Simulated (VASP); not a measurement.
# VPt3: the relaxed cell at several levels

Aim: relax VPt3 at several levels and hold each cell against experiment. The levels: PBEsol, LDA, PBE, r2SCAN and PBEsol + D3(BJ). The start is a cell from a database of measured crystal structures.

Method: PBEsol, spin-polarised from a ferromagnetic start (one magnetic atom a cell); plane waves and PAW (V_sv, Pt), in the first sound run; inputs show where later runs differ, in VASP 6.6.1.

This is a report of a sequence of runs, with most program output left out.

## (1) The starting structure

Before any relaxation, the start is as follows. Symmetry: Pm-3m, No. 221, cubic system. The conventional cell has a = 3.879 Å, b = 3.879 Å, c = 3.879 Å, α = 90.00°, β = 90.00°, γ = 90.00°. Nearest to V lie 12 Pt at 2.74 Å. Nearest to Pt lie 4 V at 2.74 Å and 8 Pt at 2.74 Å. Farther neighbours are not listed.

Structure file:

```xyz
4
Lattice="3.8790 0.0000 0.0000 0.0000 3.8790 0.0000 0.0000 0.0000 3.8790" Properties=species:S:1:pos:R:3 pbc="T T T"
V     0.0000    0.0000    0.0000
Pt    0.0000    1.9395    1.9395
Pt    1.9395    0.0000    1.9395
Pt    1.9395    1.9395    0.0000
```

## (2) Relaxation with PBEsol

Properties are meant for the cell that this level of theory prefers, so cell and atoms are relaxed first (ISIF = 3) until forces and stress are small; EDIFFG sets the threshold. PBEsol restores the gradient expansion of exchange and is tuned for the cells of solids.

INCAR reads:

```
SYSTEM = VPt3
PREC = Accurate
ENCUT = 520
EDIFF = 1E-06
NELM = 100
ISMEAR = -1
SIGMA = 0.05
LREAL = .FALSE.
ALGO = Normal
GGA = PS
NBANDS = 31
ISPIN = 2
MAGMOM = 2 0 0 0
LASPH = .TRUE.
LMAXMIX = 4
LORBIT = 11
LWAVE = .FALSE.
LCHARG = .FALSE.
KPAR = 2
IBRION = 2
NSW = 60
ISIF = 3
EDIFFG = -0.01
```

POSCAR reads:

```
VPt3
1.0
    3.8790000000      0.0000000000      0.0000000000
    0.0000000000      3.8790000000      0.0000000000
    0.0000000000      0.0000000000      3.8790000000
V Pt
1 3
Direct
    0.0000000000      0.0000000000      0.0000000000
    0.0000000000      0.5000000000      0.5000000000
    0.5000000000      0.0000000000      0.5000000000
    0.5000000000      0.5000000000      0.0000000000
```

KPOINTS reads:

```
Automatic mesh
0
Gamma
6 6 6
0 0 0
```

PAW data sets: V_sv and Pt (PBE family, release 64).

Launch:

```sh
mpirun -np 2 vasp_std
```

Run time: 55 s. Hardware: 2 MPI ranks of Intel Xeon 6975P-C (Granite Rapids), shared host; peak memory 0.42 GiB.

The cell holds one magnetic atom, so no antiferromagnetic order fits into it. The k-mesh is coarse for a metal. The PAW data sets were made with PBE, which is usual practice but a small mismatch for other functionals. The run keeps the 48 symmetry operations of its start, so it cannot find a distortion of lower symmetry.

Step by step:

```csv
step,energy less that of the first step (eV),largest force (eV/Å),pressure (GPa),volume (Å³)
1,0.0000,0.0000,-2.19,58.37
2,0.0187,0.0000,6.03,56.70
3,-0.0033,0.0000,0.03,57.89
```

```
conventional cell, symmetrised  before  after  change
                         a (Å)   3.879  3.868  -0.3 %
                         b (Å)   3.879  3.868  -0.3 %
                         c (Å)   3.879  3.868  -0.3 %
              volume (Å³/atom)   14.59  14.47  -0.8 %
```

The relaxed structure:

```
V Pt
1.0
     3.86848    0.00000    0.00000
     0.00000    3.86848    0.00000
     0.00000    0.00000    3.86848
V Pt
1 3
Direct
  0.00000 0.00000 0.00000
  0.00000 0.50000 0.50000
  0.50000 0.00000 0.50000
  0.50000 0.50000 0.00000
```

Numbers from this step:

- electrons: 43
- bands: 31
- irreducible k-points: 20
- symmetry operations: 48
- free energy (TOTEN): -32.34 eV
- energy at zero smearing: -32.32 eV
- Fermi energy: 11.49 eV
- pressure: 0.03209 GPa
- moment of the cell, from the last line of the log: 1.273 μB
- metallic: yes
- SCF cycles over all ionic steps: 36

Spin moment in the PAW sphere by atom:

```
atom  spin moment in the PAW sphere (μB)
  V1                                1.37
 Pt2                               -0.07
 Pt3                               -0.07
 Pt4                               -0.07
```

It ends with forces that vanish by symmetry and a pressure of 0.03 GPa. The volume lies -0.8 % from that of the database's start, which holds the thermal and zero-point expansion of its experiment. The conventional cell has a = 3.868 Å. The largest moment is 1.37 μB.

## (3) Relaxation with LDA

This step: LDA, spin-polarised from a ferromagnetic start (one magnetic atom a cell); plane waves and PAW (V_sv, Pt) (VASP 6.6.1).

LDA, the lowest rung, knows the local density alone.

INCAR, as its differences from that of step 2:

```diff
@@ -9,3 +9,3 @@
 ALGO = Normal
-GGA = PS
+GGA = CA
 NBANDS = 31
```

POSCAR is that of step 2.

KPOINTS is that of step 2.

Launch:

```sh
mpirun -np 2 vasp_std
```

It took 59 s on 2 MPI ranks; peak memory 0.37 GiB.

The PAW data sets were made with PBE, though LDA sets exist; this is a small mismatch.

Step by step:

```
step  energy less that of the first step (eV)  largest force (eV/Å)  pressure (GPa)  volume (Å³)
   1                                   0.0000                0.0000           -6.30        58.37
   2                                   0.1830                0.0000           20.99        53.65
   3                                  -0.0263                0.0000           -0.16        57.08
   4                                  -0.0263                0.0000           -0.02        57.06
```

| conventional cell, symmetrised | before | after | change |
| --- | --- | --- | --- |
| a (Å) | 3.879 | 3.850 | -0.8 % |
| b (Å) | 3.879 | 3.850 | -0.8 % |
| c (Å) | 3.879 | 3.850 | -0.8 % |
| volume (Å³/atom) | 14.59 | 14.26 | -2.2 % |

The relaxed structure:

```
V Pt
1.0
     3.84977    0.00000    0.00000
     0.00000    3.84977    0.00000
     0.00000    0.00000    3.84977
V Pt
1 3
Direct
  0.00000 0.00000 0.00000
  0.00000 0.50000 0.50000
  0.50000 0.00000 0.50000
  0.50000 0.50000 0.00000
```

Numbers from this step:

```
free energy (TOTEN)                               : -34.31 eV
energy at zero smearing                           : -34.29 eV
Fermi energy                                      : 11.67 eV
pressure                                          : -0.02035 GPa
moment of the cell, from the last line of the log : 1.258 μB
SCF cycles over all ionic steps                   : 45
```

Spin moment in the PAW sphere by atom:

```csv
atom,spin moment in the PAW sphere (μB)
V1,1.25
Pt2,-0.03
Pt3,-0.03
Pt4,-0.03
```

It ends at 14.26 Å³/atom, -2.2 % from the start, with -0.02 GPa left. The conventional cell has a = 3.850 Å. The largest moment is 1.25 μB.

## (4) Relaxation with PBE

This step: PBE, spin-polarised from a ferromagnetic start (one magnetic atom a cell); plane waves and PAW (V_sv, Pt) (VASP 6.6.1).

PBE, the usual starting point, adds the gradient of the density.

INCAR, as its differences from that of step 3:

```diff
@@ -9,3 +9,3 @@
 ALGO = Normal
-GGA = CA
+GGA = PE
 NBANDS = 31
```

POSCAR is that of step 3.

KPOINTS is that of step 3.

Launch:

```sh
mpirun -np 2 vasp_std
```

Wall time 65 s (2 MPI ranks); peak memory 0.43 GiB; 2.1 min of CPU time.

Step by step:

```
step  energy less that of the first step (eV)  largest force (eV/Å)  pressure (GPa)  volume (Å³)
   1                                   0.0000                0.0000            7.69        58.37
   2                                   0.1635                0.0000          -13.85        64.49
   3                                  -0.0406                0.0000           -0.24        60.16
   4                                  -0.0407                0.0000            0.02        60.11
```

```
conventional cell, symmetrised  before  after  change
                         a (Å)   3.879  3.917  +1.0 %
                         b (Å)   3.879  3.917  +1.0 %
                         c (Å)   3.879  3.917  +1.0 %
              volume (Å³/atom)   14.59  15.03  +3.0 %
```

The relaxed structure:

```xyz
4
Lattice="3.9172 0.0000 0.0000 0.0000 3.9172 0.0000 0.0000 0.0000 3.9172" Properties=species:S:1:pos:R:3 pbc="T T T"
V     0.0000    0.0000    0.0000
Pt    0.0000    1.9586    1.9586
Pt    1.9586    0.0000    1.9586
Pt    1.9586    1.9586    0.0000
```

Spin moment in the PAW sphere by atom:

| atom | spin moment in the PAW sphere (μB) |
| --- | --- |
| V1 | 1.44 |
| Pt2 | -0.10 |
| Pt3 | -0.10 |
| Pt4 | -0.10 |

It ends at 15.03 Å³/atom, +3.0 % from the start, with 0.02 GPa left. The conventional cell has a = 3.917 Å. The largest moment is 1.44 μB.

## (5) Relaxation with r2SCAN

This step: r2SCAN, spin-polarised from a ferromagnetic start (one magnetic atom a cell); plane waves and PAW (V_sv, Pt) (VASP 6.6.1).

r2SCAN adds the kinetic-energy density, costs more than a GGA and is run with LASPH.

INCAR, as its differences from that of step 4:

```diff
@@ -9,3 +9,4 @@
 ALGO = Normal
-GGA = PE
+METAGGA = R2SCAN
+LASPH = .TRUE.
 NBANDS = 31
@@ -13,3 +14,2 @@
 MAGMOM = 2 0 0 0
-LASPH = .TRUE.
 LMAXMIX = 4
```

POSCAR is that of step 4.

KPOINTS is that of step 4.

Launch:

```sh
mpirun -np 2 vasp_std
```

Elapsed: 3.6 min, on 2 MPI ranks; peak memory 0.45 GiB; 7.3 min of CPU time.

SCAN-type functionals tend to overstate the moments of itinerant magnets.

The steps of the relaxation:

```
step  energy less that of the first step (eV)  largest force (eV/Å)  pressure (GPa)  volume (Å³)
   1                                   0.0000                0.0000            4.72        58.37
   2                                   0.0653                0.0000           -9.46        62.07
   3                                  -0.0156                0.0000           -0.04        59.47
```

| conventional cell, symmetrised | before | after | change |
| --- | --- | --- | --- |
| a (Å) | 3.879 | 3.903 | +0.6 % |
| b (Å) | 3.879 | 3.903 | +0.6 % |
| c (Å) | 3.879 | 3.903 | +0.6 % |
| volume (Å³/atom) | 14.59 | 14.87 | +1.9 % |

The relaxed structure:

```xyz
4
Lattice="3.9033 0.0000 0.0000 0.0000 3.9033 0.0000 0.0000 0.0000 3.9033" Properties=species:S:1:pos:R:3 pbc="T T T"
V     0.0000    0.0000    0.0000
Pt    0.0000    1.9516    1.9516
Pt    1.9516    0.0000    1.9516
Pt    1.9516    1.9516    0.0000
```

Spin moment in the PAW sphere by atom:

```
atom  spin moment in the PAW sphere (μB)
  V1                                1.75
 Pt2                               -0.16
 Pt3                               -0.16
 Pt4                               -0.16
```

It ends at 14.87 Å³/atom, +1.9 % from the start, with -0.04 GPa left. The conventional cell has a = 3.903 Å. The largest moment is 1.75 μB.

## (6) Relaxation with PBEsol + D3(BJ)

This step: PBEsol with D3(BJ), spin-polarised from a ferromagnetic start (one magnetic atom a cell); plane waves and PAW (V_sv, Pt) (VASP 6.6.1).

A dispersion term adds the long-range attraction that semilocal functionals lack. D3 with Becke-Johnson damping keeps a finite attraction at short range.

INCAR, as its differences from that of step 5:

```diff
@@ -9,4 +9,4 @@
 ALGO = Normal
-METAGGA = R2SCAN
-LASPH = .TRUE.
+GGA = PS
+IVDW = 12
 NBANDS = 31
@@ -14,2 +14,3 @@
 MAGMOM = 2 0 0 0
+LASPH = .TRUE.
 LMAXMIX = 4
```

POSCAR is that of step 5.

KPOINTS is that of step 5.

Launch:

```sh
mpirun -np 2 vasp_std
```

Elapsed: 79 s, on 2 MPI ranks; peak memory 0.45 GiB; 2.6 min of CPU time.

Dispersion corrections of this kind ignore metallic screening and tend to overbind metals.

Spin moment in the PAW sphere by atom:

```csv
atom,spin moment in the PAW sphere (μB)
V1,1.35
Pt2,-0.06
Pt3,-0.06
Pt4,-0.06
```

It ends at 14.06 Å³/atom, -3.7 % from the start, with -0.11 GPa left. The conventional cell has a = 3.831 Å. The largest moment is 1.35 μB. Against plain PBEsol, the dispersion term moves a by -1.0 %.

## (7) The cells as a table

This step: relaxed cells at several levels; plane waves and PAW (VASP 6.6.1).

Derived from the runs above.

Lengths are those of the conventional cell; cost is the wall time of each run, as given at its step, times its ranks, without the set-up around it. Results by level, by row:

```
          level  volume (Å³/atom)  change from the start (%)  a (Å)  largest site moment (μB)  cost (core minutes)
         PBEsol             14.47                       -0.8  3.868                     1.371                 1.83
            LDA             14.26                       -2.2   3.85                      1.25                 1.97
            PBE             15.03                          3  3.917                     1.444                 2.17
         r2SCAN             14.87                        1.9  3.903                     1.755                  7.3
PBEsol + D3(BJ)             14.06                       -3.7  3.831                     1.346                 2.63
```

## (8) Outcome

| Quantity | Value |
| --- | --- |
| volume, PBEsol | 14.47 Å³/atom |
| volume, LDA | 14.26 Å³/atom |
| volume, PBE | 15.03 Å³/atom |
| volume, r2SCAN | 14.87 Å³/atom |
| volume, PBEsol + D3(BJ) | 14.06 Å³/atom |

For VPt3 the levels give volumes between 14.06 Å³/atom (PBEsol + D3(BJ)) and 15.03 Å³/atom (PBE), a spread of 6.9 %, while the cost of the finished runs spans a factor of 4.0. Against the volume of the start, a cell from experiment, PBEsol comes nearest (-0.8 %) and PBEsol + D3(BJ) lies farthest (-3.7 %); thermal expansion is in that cell alone. Within 2 % of it: PBEsol and r2SCAN. The costs hold the number of ionic steps as well as the price of the functional. SCAN-type functionals tend to overstate the moments of itinerant magnets. Adding D3(BJ) to PBEsol changes the volume by -2.9 % (a by -1.0 %). Pairwise corrections of the D and TS kind ignore the screening in a metal, so they may overbind here. Within 0.02 Å all end in space group Pm-3m; the runs can't lower the symmetry of the start. The k-sampling is coarse for a metal, so the Fermi level, moments, pressures and the shape of the cell carry errors. Only the typed magnetic starts were tried, so the magnetic ground state may differ and with it the other results. Spin-orbit coupling is left out. The largest site moment differs between levels, from 1.25 μB (LDA) to 1.75 μB (r2SCAN); larger moments and larger volumes go together in magnets, so the two can't be judged apart. Each is a single relaxation on the plane waves of the start cell, so larger changes of volume carry a basis-set error that was not tested here. Zero-point and thermal expansion are not included.

[Lines on the potential files, build, host, timing and source positions are cut from VASP's logs without a mark.]

[Logs are printed without paths, hosts, clocks, repeated set-up lines and the standing remarks that a program may print on its own settings, such as how far it seeks lower states.]

[Hosts, paths, dates, database ids (printed as entryN), source tags and the programs' standing remarks are cut or masked in the printed files.]

[A measured line is paired with the nearest computed mode of its activity, which favours agreement.]

[In band tables of VASP the shares of atoms and orbitals are scaled to a sum of 1 inside the atoms' spheres.]
